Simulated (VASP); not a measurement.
# Lu2C (R-3m) in VASP: notebook

The runs below take Lu2C through single point, with LDA.

All numbers are computed with VASP 6.6.1; they aren't measurements. Logs are shortened: lines on timing, memory, paths and dates and some standing lists are left out, and cuts for length are marked.

## Step 1: The structure

The structure is trigonal, space group R-3m (No. 166). Conventional cell: a = 3.495 Å, b = 3.495 Å, c = 17.513 Å, α = 90.00°, β = 90.00°, γ = 120.00°. Lu (site symmetry 3m) has 3 C at 2.40 Å as nearest neighbours. C (site symmetry -3m) is surrounded by 6 Lu at 2.40 Å.

The cell comes from a database or a generator and needn't be the stable form of this composition.

## Step 2: Single point, LDA

The input, INCAR:

```
SYSTEM = Lu2C
PREC = Accurate
ENCUT = 520
EDIFF = 1E-6
ISMEAR = 1
SIGMA = 0.01
LREAL = .False.
LASPH = .True.
NELM = 100
ALGO = Normal
ISIF = 2
LWAVE = .False.
LCHARG = .False.
GGA = CA
NBANDS = 34
```

The input, KPOINTS:

```
Automatic mesh
0
Gamma
  5 5 5
  0 0 0
```

The input, POSCAR:

```
Lu2C
1.0
    1.7472529900      1.0087769900      5.8376808700
   -1.7472529900      1.0087769900      5.8376808700
    0.0000000000     -2.0175539700      5.8376808700
Lu C
2 1
Direct
    0.2408272300      0.2408272300      0.2408272300
    0.7591727700      0.7591727700      0.7591727700
    0.5000000000      0.5000000000      0.5000000000
```

Potentials or basis: VASP PAW PBE potentials, release 64 (Lu, C).

The run is started by

```sh
$ cat potpaw_PBE.64/Lu/POTCAR potpaw_PBE.64/C/POTCAR > POTCAR
$ mpirun -np 1 vasp_std > vasp.out
```

OUTCAR:

```text
SYSTEM = Lu2C
   PREC = Accurate
   ENCUT = 520
   EDIFF = 1E-6
   ISMEAR = 1
   LREAL = .False.
   LASPH = .True.
   NELM = 100
   ISIF = 2
   GGA = CA

 ion  position               nearest neighbor table
   1  0.241  0.241  0.241-   3 2.40   3 2.40   3 2.40   2 3.29   2 3.29   2 3.29
   2  0.759  0.759  0.759-   3 2.40   3 2.40   3 2.40   1 3.29   1 3.29   1 3.29
   3  0.500  0.500  0.500-   1 2.40   1 2.40   2 2.40   2 2.40   1 2.40   2 2.40

  LATTYP: Found a trigonal (rhomboedric) cell.
 ALAT       =     6.1764910723
 COS(alpha) =     0.8399491644

  Lattice vectors:

 A1 = (   1.7472529900,   1.0087769900,   5.8376808700)
 A2 = (  -1.7472529900,   1.0087769900,   5.8376808700)
 A3 = (   0.0000000000,  -2.0175539700,   5.8376808700)

Analysis of symmetry for initial positions (statically):
=====================================================================
 Subroutine PRICEL returns:
 Original cell was already a primitive cell.

 Routine SETGRP: Setting up the symmetry group for a
 trigonal (rhombohedral) supercell.

 Subroutine GETGRP returns: Found 12 space group operations
 (whereof 12 operations were pure point group operations)
 out of a pool of 12 trial point group operations.

The static configuration has the point symmetry D_3d.

Analysis of symmetry for dynamics (positions and initial velocities):
=====================================================================
 Subroutine PRICEL returns:
 Original cell was already a primitive cell.

 Routine SETGRP: Setting up the symmetry group for a
 trigonal (rhombohedral) supercell.

 Subroutine GETGRP returns: Found 12 space group operations
 (whereof 12 operations were pure point group operations)
 out of a pool of 12 trial point group operations.

The dynamic configuration has the point symmetry D_3d.

 Subroutine INISYM returns: Found 12 space group operations
 (whereof 12 operations are pure point group operations),
 and found     1 'primitive' translations

----------------------------------------------------------------------------------------

                                     Primitive cell

  volume of cell :      61.7366

  direct lattice vectors                    reciprocal lattice vectors
     1.747252990  1.008776990  5.837680870     0.286163482  0.165216563  0.057100301
    -1.747252990  1.008776990  5.837680870    -0.286163482  0.165216563  0.057100301
     0.000000000 -2.017553970  5.837680870     0.000000000 -0.330433126  0.057100301

  length of vectors
     6.176491072  6.176491072  6.176491072     0.335330428  0.335330428  0.335330427

  position of ions in fractional coordinates (direct lattice)
     0.240827230  0.240827230  0.240827230
     0.759172770  0.759172770  0.759172770
     0.500000000  0.500000000  0.500000000

  ion indices of the primitive-cell ions
   primitive index   ion index
                 1           1
                 2           2
                 3           3

----------------------------------------------------------------------------------------

 KPOINTS: Automatic mesh

Automatic generation of k-mesh.
 Grid dimensions read from file:
 generate k-points for:    5    5    5

 Generating k-lattice:

  Cartesian coordinates                     Fractional coordinates (reciprocal lattice)
     0.057232696  0.033043313  0.011420060     0.200000000  0.000000000 -0.000000000
    -0.057232696  0.033043313  0.011420060     0.000000000  0.200000000 -0.000000000
     0.000000000 -0.066086625  0.011420060     0.000000000  0.000000000  0.200000000

  Length of vectors
     0.067066086  0.067066086  0.067066085

  Shift w.r.t. Gamma in fractional coordinates (k-lattice)
     0.000000000  0.000000000  0.000000000

 Subroutine IBZKPT returns following result:
 ===========================================

 Found     19 irreducible k-points:

 Following reciprocal coordinates:
            Coordinates               Weight
  0.000000  0.000000  0.000000      1.000000
  0.200000  0.000000 -0.000000      6.000000
  0.400000  0.000000 -0.000000      6.000000
  0.200000  0.200000 -0.000000      6.000000
  0.400000  0.200000 -0.000000     12.000000
 -0.400000  0.200000  0.000000     12.000000
[... 11 lines left out ...]
  0.400000  0.400000  0.400000      2.000000
 -0.400000  0.400000  0.400000      6.000000
   k-points           NKPTS =     19   k-points in BZ     NKDIM =     19   number of bands    NBANDS=     34
   number of dos      NEDOS =    301   number of ions     NIONS =      3
   total plane-waves  NPLWV = 110592
   dimension x,y,z NGX =    48 NGY =   48 NGZ =   48
   dimension x,y,z NGXF=    96 NGYF=   96 NGZF=   96
   ions per type =               2   1
   NGX,Y,Z   is equivalent  to a cutoff of  12.92, 12.92, 12.92 a.u.
   NGXF,Y,Z  is equivalent  to a cutoff of  25.84, 25.84, 25.84 a.u.
 SYSTEM =  Lu2C
   PREC   = accura    normal or accurate (medium, high low for compatibility)
   ISTART =      0    job   : 0-new  1-cont  2-samecut
   ICHARG =      2    charge: 1-file 2-atom 10-const
   ISPIN  =      1    spin polarized calculation?
   LNONCOLLINEAR =      F non collinear calculations
   LSORBIT =      F    spin-orbit coupling
   LASPH  =      T    aspherical Exc in radial PAW
   ENCUT  =  520.0 eV  38.22 Ry    6.18 a.u.  11.48 11.48 11.48*2*pi/ulx,y,z
   NELM   =    100;   NELMIN=  2; NELMDL= -5     # of ELM steps
   EDIFF  = 0.1E-05   stopping-criterion for ELM
   LREAL  =      F    real-space projection
   EDIFFG = 0.1E-04   stopping-criterion for IOM
   NSW    =      0    number of steps for IOM
   IBRION =     -1    ionic relax: 0-MD 1-quasi-New 2-CG
   NFREE  =      0    steps in history (QN), initial steepest desc. (CG)
   ISIF   =      2    stress and relaxation
   ISYM   =      2    0-nonsym 1-usesym 2-fastsym
   POTIM  = 0.5000    time-step for ionic-motion
   TEBEG  =    0.0;   TEEND  =   0.0 temperature during run
   PSTRESS=    0.0 pullay stress
   NELECT =      54.0000    total number of electrons
   NUPDOWN=      -1.0000    fix difference up-down
   EMIN   =  10.00;   EMAX   =-10.00  energy-range for DOS
   EFERMI =   0.00;   METHOD = LEGACY
   ISMEAR =     1;   SIGMA  =   0.01  broadening in eV -4-tet -1-fermi 0-gaus
   EFERMI_NEDOS =   21; number of points for ismear=-14 and -15
   IALGO  =     38    algorithm
   IMIX   =      4    mixing-type and parameters
     AMIX     =   0.40;   BMIX     =  1.00
     AMIX_MAG =   1.60;   BMIX_MAG =  1.00
  volume/ion in A,a.u.               =      20.58       138.87
  Fermi-wavevector in a.u.,A,eV,Ry     =   1.565640  2.958631 33.350988  2.451228
  Thomas-Fermi vector in A             =   2.668086
   LORBIT       =      0    0 simple, 1 ext, 2 COOP (PROOUT), +10 PAW based schemes
   GGA     = CA    functional components
   LHFCALC =     F    Hartree Fock is set to
   AEXX    =    0.0000 exact exchange contribution
   IVDW    =     0    specifies the selected vdW correction
   LEPSILON=     F    determine dielectric tensor
   LRPA    =     F    only Hartree local field effects (RPA)
 non-spin polarized calculation
 Methfessel and Paxton  Order N= 1 SIGMA  =   0.01
  energy-cutoff  :      520.00
  volume of cell :       61.74
 maximum number of plane-waves:      1695
 NGX is ok and might be reduce to    48
   NGX = 23   NGY = 23   NGZ = 23

 number of electron      53.9999998 magnetization

 Free energy of the ion-electron system (eV)
  ---------------------------------------------------
  ext. energy  EPLUGINS =         0.00000000
  ---------------------------------------------------
  free energy    TOTEN  =       -21.55236982 eV

  energy without entropy =      -21.55224781  energy(sigma->0) =      -21.55232915

 E-fermi :   2.2189     XC(G=0): -11.3028

 val. band max:        2.2156962339   @ k =  -0.4000   0.4000   0.0000
 cond. band min:       2.2216719270   @ k =  -0.4000   0.2000   0.2000
 fundamental gap:      0.0059756931
 Fermi energy:         2.2188647925

 k-point     1 :       0.0000    0.0000    0.0000
  band No.  band energies     occupation
      1     -53.0022      2.00000
      2     -52.9672      2.00000
      3     -24.2018      2.00000
      4     -23.7452      2.00000
      5     -23.7452      2.00000
      6     -23.6756      2.00000
[... 26 lines left out ...]
     33       7.0151      0.00000
     34       7.8569      0.00000

 k-point     2 :       0.2000    0.0000   -0.0000
  band No.  band energies     occupation
      1     -52.9927      2.00000
      2     -52.9639      2.00000
      3     -24.1499      2.00000
      4     -23.8943      2.00000
      5     -23.8009      2.00000
      6     -23.7854      2.00000
[... 26 lines left out ...]
     33       7.0929      0.00000
     34       8.1603      0.00000

 k-point     3 :       0.4000    0.0000   -0.0000
  band No.  band energies     occupation
      1     -52.9748      2.00000
      2     -52.9610      2.00000
      3     -24.1525      2.00000
      4     -24.0870      2.00000
      5     -23.8967      2.00000
      6     -23.8470      2.00000
[... 26 lines left out ...]
     33       8.0294      0.00000
     34       8.4413      0.00000

 k-point     4 :       0.2000    0.2000   -0.0000
  band No.  band energies     occupation
      1     -52.9925      2.00000
      2     -52.9641      2.00000
      3     -24.1477      2.00000
      4     -23.9009      2.00000
      5     -23.7982      2.00000
      6     -23.7923      2.00000
[... 26 lines left out ...]
     33       6.7051      0.00000
     34       8.1819      0.00000

 k-point     5 :       0.4000    0.2000   -0.0000
  band No.  band energies     occupation
      1     -52.9787      2.00000
      2     -52.9611      2.00000
      3     -24.1213      2.00000
      4     -24.0272      2.00000
      5     -23.9421      2.00000
      6     -23.8053      2.00000
[... 436 lines left out ...]
 k-point    17 :      -0.4000   -0.4000    0.2000
  band No.  band energies     occupation
      1     -52.9744      2.00000
      2     -52.9614      2.00000
      3     -24.1860      2.00000
      4     -24.1182      2.00000
      5     -23.8597      2.00000
      6     -23.8419      2.00000
[... 26 lines left out ...]
     33       8.1868      0.00000
     34       8.3706      0.00000

 k-point    18 :       0.4000    0.4000    0.4000
  band No.  band energies     occupation
      1     -52.9989      2.00000
      2     -52.9706      2.00000
      3     -24.1153      2.00000
      4     -23.7635      2.00000
      5     -23.7366      2.00000
      6     -23.7366      2.00000
[... 26 lines left out ...]
     33       6.5302      0.00000
     34       7.0857      0.00000

 k-point    19 :      -0.4000    0.4000    0.4000
  band No.  band energies     occupation
      1     -52.9898      2.00000
      2     -52.9668      2.00000
      3     -24.0963      2.00000
      4     -23.9196      2.00000
      5     -23.7859      2.00000
      6     -23.7857      2.00000
[... 26 lines left out ...]
     33       7.6571      0.00000
     34       8.0938      0.00000

------------------------ aborting loop because EDIFF is reached ----------------------------------------

  FORCE on cell =-STRESS in cart. coord.  units (eV):
  Direction    XX          YY          ZZ          XY          YZ          ZX
  --------------------------------------------------------------------------------------
  -------------------------------------------------------------------------------------
  Total       -2.2267329     -2.2267329     -1.7661682      0.0000000     -0.0000000      0.0000000
  in kB      -57.7877986    -57.7877989    -45.8353002      0.0000000     -0.0000000      0.0000000
  external PRESSURE =     -53.8036325 kB  Pullay stress =       0.0000000 kB

 VOLUME and BASIS-vectors are now :
 -----------------------------------------------------------------------------
  energy-cutoff  :      520.00
  volume of cell :       61.74
      direct lattice vectors                 reciprocal lattice vectors
     1.747252990  1.008776990  5.837680870     0.286163482  0.165216563  0.057100301
    -1.747252990  1.008776990  5.837680870    -0.286163482  0.165216563  0.057100301
     0.000000000 -2.017553970  5.837680870     0.000000000 -0.330433126  0.057100301

 POSITION                                       TOTAL-FORCE (eV/Angst)
 -----------------------------------------------------------------------------------
      0.00000      0.00000      4.21762         0.000000     -0.000000     -0.270242
      0.00000      0.00000     13.29543         0.000000      0.000000      0.270242
      0.00000      0.00000      8.75652        -0.000000      0.000000     -0.000000
 -----------------------------------------------------------------------------------
    total drift:                                0.000000      0.000000     -0.000000

  FREE ENERGIE OF THE ION-ELECTRON SYSTEM (eV)
  ---------------------------------------------------
  free  energy   TOTEN  =       -21.5523698231 eV

  energy  without entropy=      -21.5522478128  energy(sigma->0) =      -21.55232915
```

Run time: 94 s. Hardware: 1 thread of AMD EPYC 9R45 (Zen 5), shared host; peak memory 0.25 GiB.

What came out:

| Item | Value |
| --- | --- |
| Free energy | -21.5524 eV |
| Pressure | -5.4 GPa |
| Largest force | 0.270 eV/Å |
| Band gap on the k mesh | none (metal or under the smearing width) |

Forces on the atoms (eV/Å):
```
Lu   0.000  0.000 -0.270
Lu   0.000  0.000  0.270
C    0.000  0.000  0.000
```

Stress tensor (GPa, compression positive):
```
-5.78  0.00  0.00
 0.00 -5.78  0.00
 0.00  0.00 -4.58
```

Caveat: the k mesh is coarse (spacing up to 0.42 Å⁻¹), so the values aren't converged; the PAW data sets were made with another functional, which shifts forces and pressure a little. The run has no spin-orbit coupling, so splittings on Lu are missing.

## Step 3: Single point, LDA

The input, INCAR:

```
PREC     = Accurate       # precision mode
ENCUT    = 520            # plane-wave cutoff, eV
EDIFF    = 1E-6           # SCF threshold, eV
ISMEAR   = 1              # smearing method
SIGMA    = 0.01           # smearing width, eV
LREAL    = F              # projectors in reciprocal space
LASPH    = T              # aspherical terms in the spheres
NELM     = 80             # most SCF steps
ALGO     = Normal         # electronic algorithm
ISIF     = 2              # what is computed and relaxed
LWAVE    = F              # write WAVECAR
LCHARG   = F              # write CHGCAR
GGA      = CA             # functional
NBANDS   = 34             # bands
```

The input, KPOINTS:

```
regular mesh
0
Gamma
  5 5 5
```

POSCAR is that of step 2.

Potentials or basis: VASP PAW PBE potentials, release 64 (Lu, C).

The run is started by

```sh
$ cat potpaw_PBE.64/Lu/POTCAR potpaw_PBE.64/C/POTCAR > POTCAR
$ mpirun -np 1 vasp_std > vasp.out
```

Run time: 96 s. Hardware: 1 thread of AMD EPYC 9R45 (Zen 5), shared host; peak memory 0.25 GiB.

Results (log left out):

```
Free energy            : -21.5524 eV
Pressure               : -5.4 GPa
Largest force          : 0.270 eV/Å
Band gap on the k mesh : none (metal or under the smearing width)
```

Forces in eV/Å, atoms in the order of the input:
```
Lu   0.000  0.000 -0.270
Lu   0.000  0.000  0.270
C    0.000  0.000  0.000
```

Stress tensor (GPa, compression positive):
```
-5.78  0.00  0.00
 0.00 -5.78  0.00
 0.00  0.00 -4.58
```

Levels at points of the mesh, in eV from the Fermi level:
```
           k point  band 23  band 24  band 25  band 26  band 27  band 28  band 29  band 30  band 31  band 32
(0.00, 0.00, 0.00)    -4.26    -3.90    -2.18    -1.29    -1.29     2.43     2.43     2.57     4.56     4.56
```

Caveat: the k mesh is coarse (spacing up to 0.42 Å⁻¹), so the values aren't converged; the PAW data sets were made with another functional, which shifts forces and pressure a little. Spin-orbit coupling is left out, which matters for the levels of Lu.
